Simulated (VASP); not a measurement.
# Rb3Ge4Br12 (a cell with a defect) in VASP: further runs

The runs below take Rb3Ge4Br12 (a cell with a defect) through single point, with PBE+D3(BJ).

All numbers are computed with VASP 6.6.1; they aren't measurements. Logs are shortened: lines on timing, memory, paths and dates and some standing lists are left out, and cuts for length are marked.

## 1. The structure

The cell holds a defect, 19 atoms: a = 9.857 Å, b = 9.857 Å, c = 8.309 Å, α = 99.99°, β = 80.01°, γ = 79.08°.

## 2. Single point, PBE+D3(BJ)

INCAR reads:

```
PREC = Accurate
ENCUT = 520
EDIFF = 1E-7
ISMEAR = -1
SIGMA = 0.05
LREAL = Auto
LASPH = T
NELM = 100
ALGO = Normal
ISIF = 2
LWAVE = F
LCHARG = F
GGA = PE
IVDW = 12
NBANDS = 98
NELECT = 168.0
```

KPOINTS reads:

```
Automatic mesh
0
Gamma
  1 1 1
```

POSCAR reads:

```
Rb3Ge4Br12
1.0
   -6.2752220000     -7.6016960000      0.0000000000
    6.2752220000     -7.6016960000      0.0000000000
   -2.2651010000      0.0000000000      7.9938110000
Rb Ge Br
3 4 12
Direct
    0.9482734244      0.2967776800      0.6630254331
    0.4722877376      0.8852645770      0.6902214726
    0.4914411868      0.1089248368      0.2571739562
    0.1207661656      0.1731813956      0.0915708415
    0.9984982783      0.7892738189      0.9938939012
    0.6576265499      0.5884111764      0.0257198976
    0.4943901487      0.3685488586      1.0004489723
    0.8700577915      0.3616673393      0.0996145643
    0.1399265151      0.5288979157      0.9326214993
    0.7758358070      0.7170415719      0.7795030430
    0.8552935516      0.0371651839      0.2991314155
    0.1069234964      0.9321604133      0.8064739084
    0.2377469007      0.3608695133      0.2664436275
    0.2842273202      0.9469979222      0.1028795902
    0.5955758877      0.1372474191      0.8716993684
    0.3002007610      0.1377409826      0.6413086324
    0.4005210843      0.6308408644      0.2186691679
    0.6055102336      0.4392566185      0.7273501963
    0.6369410312      0.8383481674      0.2545469239
```

Potentials or basis: VASP PAW PBE potentials, release 64 (Rb_sv, Ge_d, Br).

The run is started by

```console
$ cat potpaw_PBE.64/Rb_sv/POTCAR potpaw_PBE.64/Ge_d/POTCAR potpaw_PBE.64/Br/POTCAR > POTCAR
$ mpirun -np 1 vasp_gam > vasp.out
```

OUTCAR:

```text
PREC = Accurate
   ENCUT = 520
   EDIFF = 1E-7
   ISMEAR = -1
   LREAL = Auto
   LASPH = T
   NELM = 100
   ISIF = 2
   GGA = PE
   IVDW = 12
   NELECT = 168.0
 IVDW          = 12

 ion  position               nearest neighbor table
   1  0.948  0.297  0.663-  18 3.31  16 3.49   8 3.49   9 3.89  11 3.96  10 4.04   6 4.05  12 4.10
                            13 4.19   3 5.59
   2  0.472  0.885  0.690-  16 2.87  15 3.22  10 3.40  12 3.48  14 3.49  19 3.61   3 4.53   3 4.89

   3  0.491  0.109  0.257-  19 2.77  14 3.13  13 3.15  15 3.27  16 3.35   7 3.61  11 3.61   4 4.10
                             2 4.53   2 4.89   1 5.59
   4  0.121  0.173  0.092-  14 2.52  13 2.71   8 2.78   3 4.10
   5  0.998  0.789  0.994-  12 2.51   9 2.60
   6  0.658  0.588  0.026-  17 2.67  19 2.79  10 2.79  18 2.83   1 4.05
   7  0.494  0.369  0.000-  15 2.29  18 2.61  17 2.78   3 3.61
   8  0.870  0.362  0.100-   4 2.78   1 3.49
   9  0.140  0.529  0.933-   5 2.60   1 3.89
  10  0.776  0.717  0.780-   6 2.79   2 3.40   1 4.04
  11  0.855  0.037  0.299-   3 3.61   1 3.96
  12  0.107  0.932  0.806-   5 2.51   2 3.48   1 4.10
  13  0.238  0.361  0.266-   4 2.71   3 3.15   1 4.19
  14  0.284  0.947  0.103-   4 2.52   3 3.13   2 3.49
  15  0.596  0.137  0.872-   7 2.29   2 3.22   3 3.27
  16  0.300  0.138  0.641-   2 2.87   3 3.35   1 3.49
  17  0.401  0.631  0.219-   6 2.67   7 2.78
  18  0.606  0.439  0.727-   7 2.61   6 2.83   1 3.31
  19  0.637  0.838  0.255-   3 2.77   6 2.79   2 3.61

  LATTYP: Found a base centered monoclinic cell.
 ALAT       =    12.5504440000
 B/A-ratio  =     1.2113828005
 C/A-ratio  =     0.6620109671
 COS(beta)  =    -0.2726235053

  Lattice vectors:

 A1 = (   6.2752220000,  -7.6016960000,   0.0000000000)
 A2 = (   6.2752220000,   7.6016960000,   0.0000000000)
 A3 = (  -2.2651010000,   0.0000000000,   7.9938110000)

Analysis of symmetry for initial positions (statically):
=====================================================================
 Subroutine PRICEL returns:
 Original cell was already a primitive cell.

 Routine SETGRP: Setting up the symmetry group for a
 base centered monoclinic supercell.

 Subroutine GETGRP returns: Found  1 space group operations
 (whereof  1 operations were pure point group operations)
 out of a pool of  4 trial point group operations.

The static configuration has the point symmetry C_1 .

Analysis of symmetry for dynamics (positions and initial velocities):
=====================================================================
 Subroutine PRICEL returns:
[... 125 lines left out ...]
   ISIF   =      2    stress and relaxation
   ISYM   =      2    0-nonsym 1-usesym 2-fastsym
   POTIM  = 0.5000    time-step for ionic-motion
   TEBEG  =    0.0;   TEEND  =   0.0 temperature during run
   PSTRESS=    0.0 pullay stress
   NELECT =     168.0000    total number of electrons
   NUPDOWN=      -1.0000    fix difference up-down
   EMIN   =  10.00;   EMAX   =-10.00  energy-range for DOS
   EFERMI =   0.00;   METHOD = LEGACY
   ISMEAR =    -1;   SIGMA  =   0.05  broadening in eV -4-tet -1-fermi 0-gaus
   EFERMI_NEDOS =   21; number of points for ismear=-14 and -15
   IALGO  =     38    algorithm
   IMIX   =      4    mixing-type and parameters
     AMIX     =   0.40;   BMIX     =  1.00
     AMIX_MAG =   1.60;   BMIX_MAG =  1.00
  volume/ion in A,a.u.               =      40.14       270.87
  Fermi-wavevector in a.u.,A,eV,Ry     =   0.988713  1.868396 13.300413  0.977553
  Thomas-Fermi vector in A             =   2.120259
   LORBIT       =      0    0 simple, 1 ext, 2 COOP (PROOUT), +10 PAW based schemes
   GGA     = PE    functional components
   LHFCALC =     F    Hartree Fock is set to
   AEXX    =    0.0000 exact exchange contribution
   IVDW    =    12    specifies the selected vdW correction
   LEPSILON=     F    determine dielectric tensor
   LRPA    =     F    only Hartree local field effects (RPA)
 non-spin polarized calculation
  energy-cutoff  :      520.00
  volume of cell :      762.65
 maximum number of plane-waves:     10272
 NGX is ok and might be reduce to    80
   NGX = 37   NGY = 37   NGZ = 31

 number of electron     167.9999980 magnetization

 Free energy of the ion-electron system (eV)
  ---------------------------------------------------
  ext. energy  EPLUGINS =         0.00000000
  ---------------------------------------------------
  free energy    TOTEN  =       -53.75662366 eV

  energy without entropy =      -53.75661732  energy(sigma->0) =      -53.75662049

 E-fermi :   0.1579     XC(G=0):  -7.0923

 val. band max:       -0.4937278145   @ k =   0.0000   0.0000   0.0000
 cond. band min:       0.8080260761   @ k =   0.0000   0.0000   0.0000
 fundamental gap:      1.3017538907
 Fermi energy:         0.1578627112

 k-point     1 :       0.0000    0.0000    0.0000
  band No.  band energies     occupation
      1     -26.7186      2.00000
      2     -26.1827      2.00000
      3     -25.8743      2.00000
      4     -25.3175      2.00000
      5     -25.3078      2.00000
      6     -25.2751      2.00000
[... 88 lines left out ...]
     95       3.8274      0.00000
     96       4.1767      0.00000
 [bands above 96 left out]

------------------------ aborting loop because EDIFF is reached ----------------------------------------

 Edisp (eV)   -3.49970

 E8    (eV) :    -1.5356

  FORCE on cell =-STRESS in cart. coord.  units (eV):
  Direction    XX          YY          ZZ          XY          YZ          ZX
  --------------------------------------------------------------------------------------
  -------------------------------------------------------------------------------------
  Total      17.19005    12.61139     4.79860    -5.06948    -1.82578    -2.10498
  in kB      36.11305    26.49416    10.08096   -10.65002    -3.83562    -4.42218
  external pressure =       24.23 kB  Pullay stress =        0.00 kB

 VOLUME and BASIS-vectors are now :
 -----------------------------------------------------------------------------
  energy-cutoff  :      520.00
  volume of cell :      762.65
      direct lattice vectors                 reciprocal lattice vectors
    -6.275222000 -7.601696000  0.000000000    -0.079678456 -0.065774796 -0.022577435
     6.275222000 -7.601696000  0.000000000     0.079678456 -0.065774796  0.022577435
    -2.265101000  0.000000000  7.993811000     0.000000000  0.000000000  0.125096778

 POSITION                                       TOTAL-FORCE (eV/Angst)
 -----------------------------------------------------------------------------------
     -5.59010     -9.46450      5.30010        -0.353637     -0.153136     -0.180560
      1.02810    -10.31970      5.51750        -1.192490      0.601578     -0.203588
     -2.98290     -4.56380      2.05580         0.888440     -0.994686      0.629739
      0.12150     -2.23450      0.73200         0.114864      0.108146     -0.196173
     -3.56420    -13.59010      7.94500         0.210434      0.458681      0.206573
     -0.49260     -9.47200      0.20560         0.310515     -1.162179      0.927163
[... 11 lines left out ...]
     -2.69080     -7.94200      5.81430         0.552378      0.254587     -0.246920
      0.68730    -11.21470      2.03480        -2.168858      1.141206     -0.478271
 -----------------------------------------------------------------------------------
    total drift:                                0.007991     -0.001075      0.001379

  FREE ENERGIE OF THE ION-ELECTRON SYSTEM (eV)
  ---------------------------------------------------
  free  energy   TOTEN  =       -57.2563277506 eV

  energy  without entropy=      -57.2563214101  energy(sigma->0) =      -57.25632458
```

OSZICAR:

```text
N       E                     dE             d eps       ncg     rms          rms(c)
DAV:   1     0.260317189075E+04    0.26032E+04   -0.75454E+04   262   0.246E+03
DAV:   2     0.516699565619E+03   -0.20865E+04   -0.20265E+04   236   0.760E+02
DAV:   3     0.328701433175E+01   -0.51341E+03   -0.49875E+03   246   0.225E+02
[... 11 lines left out ...]
DAV:  15    -0.537566227006E+02   -0.23222E-05   -0.93041E-06   232   0.115E-02    0.409E-03
DAV:  16    -0.537566231619E+02   -0.46123E-06   -0.20313E-06   232   0.483E-03    0.252E-03
DAV:  17    -0.537566235106E+02   -0.34874E-06   -0.61117E-07   176   0.291E-03    0.103E-03
DAV:  18    -0.537566236227E+02   -0.11213E-06   -0.11671E-07   136   0.140E-03    0.625E-04
DAV:  19    -0.537566236611E+02   -0.38322E-07   -0.48411E-08   112   0.879E-04
   1 F= -.57256328E+02 E0= -.57256325E+02  d E =-.634047E-05
```

stdout:

```text
POSCAR found type information on POSCAR RbGeBr
 POSCAR found :  3 types and      19 ions
 scaLAPACK will be used
 LDA part: xc-table for (Slater+PW92), standard interpolation
 POSCAR, INCAR and KPOINTS ok, starting setup
 FFT: planning ... GRIDC
 FFT: planning ... GRID_SOFT
 FFT: planning ... GRID
 WAVECAR not read
 entering main loop
 the old and the new charge density differ
 old charge density:   167.00000 new  168.00000
    0.141E+01
```

It took 3.1 min on 1 thread of Intel Xeon 6975P-C (Granite Rapids), shared host; peak memory 0.75 GiB.

What came out:

| Quantity | Value |
| --- | --- |
| Free energy | -57.2563 eV |
| Largest force | 2.497 eV/Å |
| Band gap on the k mesh | 1.30 eV, direct |
| Dispersion energy per atom | -0.184 eV |

Forces in eV/Å, atoms in the order of the input:
```
Rb  -0.354 -0.153 -0.181
Rb  -1.192  0.602 -0.204
Rb   0.888 -0.995  0.630
Ge   0.115  0.108 -0.196
Ge   0.210  0.459  0.207
Ge   0.311 -1.162  0.927
Ge   1.580 -0.146  0.406
Br   0.839  0.443  0.096
Br   0.255 -0.457 -0.308
Br  -0.418 -0.356  0.285
Br  -0.173 -1.219 -0.110
Br   0.331  0.672 -0.488
Br   0.208  0.614 -0.150
Br  -0.491  0.118  0.396
Br  -1.994  0.787 -0.797
Br   1.334 -0.414 -0.015
Br   0.167 -0.296  0.226
Br   0.552  0.255 -0.247
Br  -2.169  1.141 -0.478
```

Caveat: the cell carries a net charge on a neutralising background, which shifts energy and pressure; the cell is charged against a uniform background, so pressure and absolute levels hang on convention.

## 3. Single point, PBE+D3(BJ)

Changes to INCAR since step 2:

```diff
@@ -6,3 +6,3 @@
 LREAL = Auto
-LASPH = T
+LASPH = True
 NELM = 100
@@ -10,4 +10,4 @@
 ISIF = 2
-LWAVE = F
-LCHARG = F
+LWAVE = False
+LCHARG = False
 GGA = PE
```

KPOINTS is that of step 2.

POSCAR reads:

```
Rb3Ge4Br12
1.0
   -6.2752220000     -7.6016960000      0.0000000000
    6.2752220000     -7.6016960000      0.0000000000
   -2.2651010000      0.0000000000      7.9938110000
Rb Ge Br
3 4 12
Direct
    0.8953638566      0.2427900501      0.6892206984
    0.4808210140      0.8109038853      0.6473633164
    0.5033902073      0.1335729126      0.3426400749
    0.1296881807      0.1281621727      0.0654381246
    0.9719296015      0.7929002470      1.0168866890
    0.6598955098      0.6101237069      0.0402061044
    0.5456027123      0.3403443184      0.9740660619
    0.8501757694      0.4072015317      0.1063697903
    0.1281942726      0.5763327172      0.8332821479
    0.8161120369      0.7219789365      0.7925005983
    0.8258134955      0.1518104453      0.3436408492
    0.0826761118      0.9376488262      0.7997186824
    0.3035123458      0.3450929128      0.1008905515
    0.2666311056      0.9079751928      0.1589229468
    0.6256298639      0.1040625626      0.8661200521
    0.2189289437      0.2133167025      0.6756351883
    0.4224327317      0.6187033517      0.2752379309
    0.5217669093      0.4552255934      0.6749096270
    0.7489884219      0.7833275244      0.3130922160
```

Potentials or basis: VASP PAW PBE potentials, release 64 (Rb_sv, Ge_d, Br).

The run is started by

```console
$ cat potpaw_PBE.64/Rb_sv/POTCAR potpaw_PBE.64/Ge_d/POTCAR potpaw_PBE.64/Br/POTCAR > POTCAR
$ mpirun -np 1 vasp_gam > vasp.out
```

It took 3 min on 1 thread of Intel Xeon 6975P-C (Granite Rapids), shared host; peak memory 0.75 GiB.

It converged, with:

- Free energy: -58.8415 eV
- Largest force: 2.470 eV/Å
- Band gap on the k mesh: 2.07 eV, direct
- Dispersion energy per atom: -0.185 eV

Forces in eV/Å, atoms in the order of the input:
```
Rb   0.114 -0.182  0.094
Rb  -0.001  0.204  0.013
Rb   0.160  0.094  0.189
Ge  -0.181  0.636 -0.168
Ge  -0.300  0.060 -0.803
Ge  -0.484 -0.039  1.207
Ge   1.888 -1.593  0.010
Br   0.620  0.039 -0.390
Br  -0.345 -0.296  0.639
Br   0.553  0.159  0.152
Br  -0.513 -0.257 -0.731
Br   0.252 -0.315  0.490
Br   0.111  0.781  0.226
Br   0.860 -0.470 -0.345
Br  -1.535  1.239 -0.689
Br  -0.739 -0.164 -0.121
Br  -0.215 -0.484 -0.016
Br  -0.603  0.038  0.668
Br   0.359  0.548 -0.426
```

Levels at points of the mesh, in eV from the valence-band top:
| k point | band 80 | band 81 | band 82 | band 83 | band 84 | band 85 | band 86 | band 87 | band 88 | band 89 |
| --- | --- | --- | --- | --- | --- | --- | --- | --- | --- | --- |
| (0.00, 0.00, 0.00) | -0.44 | -0.36 | -0.24 | -0.14 | 0.00 | 2.07 | 2.15 | 2.44 | 2.74 | 2.80 |

Caveat: the cell carries a net charge on a neutralising background, which shifts energy and pressure; the cell is charged against a uniform background, so pressure and absolute levels hang on convention. As with any semilocal functional, this PBE gap is likely too small.
